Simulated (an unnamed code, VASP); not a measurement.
# ZrO2 in two plane-wave programs, part 2 of 2

Wanted: the spread between two codes on one cell, functional and k mesh. Of the first pair: The cell is taken from a series of runs on this material, whose earlier steps may have relaxed, scaled, displaced or heated it; both programs get it as it stands.

VASP 6.6.1 and the unnamed code.

So far: Set-up; the unnamed code: relaxation of cell and atoms, PBEsol; VASP: relaxation of cell and atoms, PBEsol; Comparison.

## (5) the unnamed code: relaxation, PBEsol

Level of this step: the unnamed code beside VASP: Kohn-Sham DFT, plane waves, PBEsol (unnamed code).

This run makes the geometry at which the two programs are then compared.

The structure compared here is the end of the unnamed-code relaxation.

input.yaml

```yaml
crystal:
  lattice:
    - [3.5844389413, 0.0, 0.0]
    - [0.0, 3.5844389413, 0.0]
    - [0.0, 0.0, 5.1785312809]
  atoms:
    - { symbol: Zr, position: [0.0, 0.0, 0.0] }
    - { symbol: Zr, position: [0.5, 0.5, 0.5] }
    - { symbol: O, position: [0.0, 0.5, 0.2012016243] }
    - { symbol: O, position: [0.0, 0.5, 0.7012016243] }
    - { symbol: O, position: [0.5, 0.0, 0.2987983757] }
    - { symbol: O, position: [0.5, 0.0, 0.7987983757] }
kpoints:
  mp_grid: { grid: [8, 8, 6] }
scf:
  occupations: { method: fermi_dirac, width: 0.02 }
hamiltonian:
  xc: pbesol
  pseudopotentials: { kind: paw, paw: { folder: soft_1 }, xc_functional: pbe }
basis:
  ecutwfc: 600
output:
  forces: true
  stress: true
relax:
  f_tol: 0.005
  max_steps: 70
  cell: { stress_tol: 0.02, p_target: 5 }
```

Command:

```bash
$ dft run input.yaml --threads 4 --pin off --max-ram 10240MiB --backend cpu --events-out ev --progress --plain --runs-dir out
```

Numbers of over 12 decimals in the logs are rounded to 6 here.

Output:

```text
[...]
Crystal: 6 atoms, lattice volume = 66.535 Å³
Basis set: ecut = 600 eV, 2213 PW (Γ), exchange–correlation on 60×60×90 points (8 copies of the dense FFT grid, shifted against one another)
Bands: 30, of which v1, the nominal top of the filled ones, is band 24 counted from 1 (23 counted from 0)
Symmetry: 16 space group operations
[...]
k-points: 60 of 384
[...]
cell:  # Å, volume = 64.8757 Å³
    - [3.560832, 0, 0]
    - [0, 3.560832, 0]
    - [0, 0, 5.116573]
  atoms:
    - { symbol: Zr, position: [0, 0, 0] }
    - { symbol: Zr, position: [0.500000, 0.500000, 0.5] }
    - { symbol: O, position: [0, 0.500000, 0.207145] }
    - { symbol: O, position: [0, 0.500000, 0.707145] }
    - { symbol: O, position: [0.500000, 0, 0.292855] }
    - { symbol: O, position: [0.500000, 0, 0.792855] }
[key lines of the parts left out:]
SCF converged after 6 iterations
Free energy (F): -10511.440584 eV
Fermi energy:    13.683283 eV
P = ⅓ Tr σ = 4.9964 GPa (49.964 kbar)
```

Together with a second run for the bands (not shown), it took 22 s on 4 threads of Arm Neoverse V1, shared host.

## (6) VASP: single point, PBEsol, pair 2

The same cell, functional, mesh and smearing now go to VASP, with its own data sets.

INCAR

```
SYSTEM = ZrO2
PREC = Accurate
ENCUT = 600
EDIFF = 1E-06
NELM = 120
ISMEAR = -1
SIGMA = 0.02
LREAL = .FALSE.
ALGO = Normal
GGA = PS
NBANDS = 30
LASPH = .TRUE.
LORBIT = 11
LWAVE = .FALSE.
LCHARG = .FALSE.
ISIF = 2
GGA_COMPAT = .FALSE.
EFERMI = MIDGAP
KPAR = 2
```

POSCAR

```
ZrO2
1.0
    3.5608324692      0.0000000000      0.0000000000
    0.0000000000      3.5608324692      0.0000000000
    0.0000000000      0.0000000000      5.1165727846
Zr O
2 4
Direct
    0.0000000000      0.0000000000      0.0000000000
    0.5000000000      0.5000000000      0.5000000000
    0.0000000000      0.5000000000      0.2071446189
    0.0000000000      0.5000000000      0.7071446189
    0.5000000000      0.0000000000      0.2928553811
    0.5000000000      0.0000000000      0.7928553811
```

KPOINTS

```
Automatic mesh
0
Gamma
8 8 6
0 0 0
```

The projector-augmented-wave data sets are Zr_sv and O (PBE family, release 64).

Command:

```bash
$ mpirun -np 2 vasp_std
```

Output:

```text
[banner, memory and clock lines left out]
running    2 mpi-ranks, on    1 nodes
[...]
[... a notice as in an earlier step ...]

 LDA part: xc-table for (Slater+PW92), standard interpolation
 POSCAR, INCAR and KPOINTS ok, starting setup
[...]
entering main loop
       N       E                     dE             d eps       ncg     rms          rms(c)
DAV:   1     0.484974857558E+03    0.48497E+03   -0.30205E+04  3600   0.184E+03
DAV:   2    -0.377000875722E+02   -0.52267E+03   -0.50292E+03  4654   0.464E+02
DAV:   3    -0.695359582433E+02   -0.31836E+02   -0.31668E+02  5312   0.110E+02
DAV:   4    -0.711364394979E+02   -0.16005E+01   -0.15987E+01  5300   0.199E+01
[...]
DAV:  12    -0.599530924601E+02    0.75799E-04   -0.36008E-04  4150   0.133E-01    0.178E-02
DAV:  13    -0.599530952107E+02   -0.27507E-05   -0.36966E-05  5058   0.387E-02    0.127E-02
DAV:  14    -0.599530952713E+02   -0.60570E-07   -0.68150E-07  2616   0.546E-03
   1 F= -.59953095E+02 E0= -.59953095E+02  d E =0.000000E+00
```

Parts of OUTCAR (step 6):

```text
  Total        2.1898983      2.1898983      2.1304213      0.0000000      0.0000000      0.0000000
  in kB       54.0819433     54.0819433     52.6130932      0.0000000      0.0000000      0.0000000
  external PRESSURE =      53.5923266 kB  Pullay stress =       0.0000000 kB

 POSITION                                       TOTAL-FORCE (eV/Angst)
 -----------------------------------------------------------------------------------
      0.00000      0.00000      0.00000        -0.000000     -0.000000      0.000000
      1.78042      1.78042      2.55829         0.000000      0.000000      0.000000
      0.00000      1.78042      1.05987        -0.000000     -0.000000      0.027923
      0.00000      1.78042      3.61816        -0.000000     -0.000000      0.027923
      1.78042      0.00000      1.49842         0.000000     -0.000000     -0.027923
      1.78042      0.00000      4.05670        -0.000000     -0.000000     -0.027923
 -----------------------------------------------------------------------------------
    total drift:                                0.000000      0.000000      0.000000

  FREE ENERGIE OF THE ION-ELECTRON SYSTEM (eV)
  ---------------------------------------------------
  free  energy   TOTEN  =       -59.9530952713 eV

  energy  without entropy=      -59.9530952713  energy(sigma->0) =      -59.95309527

[... 1 part as in an earlier step ...]

[... 2 further parts left out ...]
[key lines of the parts left out:]
E-fermi :   8.6955
```

The run ends at a pressure of 5.36 GPa, with forces up to 0.028 eV/Å.

## (7) Comparison

What differs besides the data sets and the points named for the pairs above, as far as they apply: the unnamed code's pressure holds a Pulay correction, VASP's none. Total energies have different zeros and are not compared.

Compared:

| quantity | unnamed code | VASP | difference |
| --- | --- | --- | --- |
| pressure (GPa) | 5.00 | 5.36 | -0.36 |
| gap on the k mesh (eV) | 4.007 | 3.999 | +0.008 |

The largest component of a force difference here is 28 meV/Å. A gap on the mesh is an upper bound, since the band edges may lie between its points.

## (8) the unnamed code: relaxation, PBEsol

This run makes the geometry at which the two programs are then compared. The cell compared in this pair holds 62.20 Å³, against 64.88 Å³ for the pair before.

The structure compared here is the end of the unnamed-code relaxation.

input.yaml: that of step 5 with these lines changed.

```diff
@@ -24,2 +24,6 @@
   stress: true
+  write_density: true
+  write_potential: true
+  elf: true
+  volumetric_format: npy
 relax:
@@ -27,2 +31,2 @@
   max_steps: 70
-  cell: { stress_tol: 0.02, p_target: 5 }
+  cell: { stress_tol: 0.02, p_target: 15 }
```

Command:

```bash
$ dft run input.yaml --threads 4 --pin off --max-ram 10240MiB --backend cpu --events-out ev --progress --plain --runs-dir out
```

Output:

```text
[...]
Crystal: 6 atoms, lattice volume = 66.535 Å³
Basis set: ecut = 600 eV, 2213 PW (Γ), exchange–correlation on 60×60×90 points (8 copies of the dense FFT grid, shifted against one another)
Bands: 30, of which v1, the nominal top of the filled ones, is band 24 counted from 1 (23 counted from 0)
Symmetry: 16 space group operations
[...]
k-points: 60 of 384
[...]
cell:  # Å, volume = 62.1981 Å³
    - [3.519727, 0, 0]
    - [0, 3.519727, 0]
    - [0, 0, 5.020644]
  atoms:
    - { symbol: Zr, position: [0, 0, 2.2332245468581604e-19] }
    - { symbol: Zr, position: [0.5, 0.5, 0.5] }
    - { symbol: O, position: [0, 0.5, 0.217438] }
    - { symbol: O, position: [0, 0.5, 0.717438] }
    - { symbol: O, position: [0.5, 0, 0.282562] }
    - { symbol: O, position: [0.5, 0, 0.782562] }
[key lines of the parts left out:]
SCF converged after 6 iterations
Free energy (F): -10511.277261 eV
Fermi energy:    14.484096 eV
P = ⅓ Tr σ = 14.9929 GPa (149.929 kbar)
```

Together with a second run for the bands (not shown), it took 25 s on 4 threads of Arm Neoverse V1, shared host.

## (9) VASP: single point, PBEsol, pair 3

The same cell, functional, mesh and smearing now go to VASP, with its own data sets.

INCAR is that of step 6.

POSCAR

```
ZrO2
1.0
    3.5197265963      0.0000000000      0.0000000000
    0.0000000000      3.5197265963      0.0000000000
    0.0000000000      0.0000000000      5.0206436641
Zr O
2 4
Direct
    0.0000000000      0.0000000000      0.0000000000
    0.5000000000      0.5000000000      0.5000000000
    0.0000000000      0.5000000000      0.2174379180
    0.0000000000      0.5000000000      0.7174379180
    0.5000000000      0.0000000000      0.2825620820
    0.5000000000      0.0000000000      0.7825620820
```

KPOINTS is that of step 6.

Command:

```bash
$ mpirun -np 2 vasp_std
```

Output:

```text
[... set-up lines as in an earlier step ...]
 entering main loop
       N       E                     dE             d eps       ncg     rms          rms(c)
DAV:   1     0.483328978008E+03    0.48333E+03   -0.30327E+04  3600   0.185E+03
DAV:   2    -0.383685411843E+02   -0.52170E+03   -0.50213E+03  4696   0.466E+02
DAV:   3    -0.694036323944E+02   -0.31035E+02   -0.30864E+02  5278   0.110E+02
DAV:   4    -0.709587071381E+02   -0.15551E+01   -0.15535E+01  5262   0.196E+01
[...]
DAV:  12    -0.597810623032E+02    0.51050E-04   -0.26134E-04  4208   0.115E-01    0.167E-02
DAV:  13    -0.597810639652E+02   -0.16620E-05   -0.31359E-05  5044   0.357E-02    0.133E-02
DAV:  14    -0.597810639657E+02   -0.49658E-09   -0.62162E-07  2582   0.548E-03
   1 F= -.59781064E+02 E0= -.59781064E+02  d E =0.000000E+00
```

Hardware: 2 MPI ranks of Intel Xeon 6975P-C (Granite Rapids), shared host.

From OUTCAR (step 9):

```text
  Total        5.9908942      5.9908942      5.9634745      0.0000000      0.0000000     -0.0000000
  in kB      154.3209816    154.3209816    153.6146703      0.0000000      0.0000000     -0.0000000
  external PRESSURE =     154.0855445 kB  Pullay stress =       0.0000000 kB

 POSITION                                       TOTAL-FORCE (eV/Angst)
 -----------------------------------------------------------------------------------
      0.00000      0.00000      0.00000        -0.000000     -0.000000      0.000000
      1.75986      1.75986      2.51032         0.000000     -0.000000      0.000000
      0.00000      1.75986      1.09168        -0.000000      0.000000      0.024891
      0.00000      1.75986      3.60200        -0.000000     -0.000000      0.024891
      1.75986      0.00000      1.41864         0.000000     -0.000000     -0.024891
      1.75986      0.00000      3.92897        -0.000000     -0.000000     -0.024891
 -----------------------------------------------------------------------------------
    total drift:                                0.000000      0.000000      0.000000

  FREE ENERGIE OF THE ION-ELECTRON SYSTEM (eV)
  ---------------------------------------------------
  free  energy   TOTEN  =       -59.7810639657 eV

  energy  without entropy=      -59.7810639657  energy(sigma->0) =      -59.78106397

[... 1 part as in an earlier step ...]

[... 2 further parts left out ...]
[key lines of the parts left out:]
E-fermi :   9.2834
```

The run ends at a pressure of 15.41 GPa, with forces up to 0.025 eV/Å.

## (10) Differences

Compared:

| quantity | unnamed code | VASP | difference |
| --- | --- | --- | --- |
| pressure (GPa) | 14.99 | 15.41 | -0.42 |
| gap on the k mesh (eV) | 3.948 | 3.939 | +0.009 |

The largest component of a force difference here is 24 meV/Å. A gap on the mesh is an upper bound, since the band edges may lie between its points.

## (11) What came out

```json
{"difference in edge c after relaxation, in the typed setting (relaxation of cell and atoms, PBEsol)": "0.10 %", "r.m.s. force difference (single point, PBEsol, pair 2)": "13 meV/Å", "difference in gap on the k mesh (single point, PBEsol, pair 3)": "0.0094 eV", "r.m.s. force difference (single point, PBEsol, pair 3)": "11 meV/Å"}
```

In words: The r.m.s. force difference is 13 meV/Å (single point, PBEsol, pair 2), beyond the 12 meV/Å picked in this series as the mark of a large difference. What causes the difference of the single point, PBEsol, pair 2 pair stays open here. 4 further pairs of this series are not shown here. Such differences can come from data sets, numerical settings and the points named under the comparisons, not from the functional's error against experiment.

[Lines on the potential files, build, host, timing and source positions are cut from VASP's logs without a mark.]

[Logs are printed without paths, hosts, clocks, repeated set-up lines and the standing remarks that a program may print on its own settings, such as how far it seeks lower states.]

[Hosts, paths, dates, database ids (printed as entryN), source tags and the programs' standing remarks are cut or masked in the printed files.]

[VASP runs that did not converge can be left out without a line of their own.]
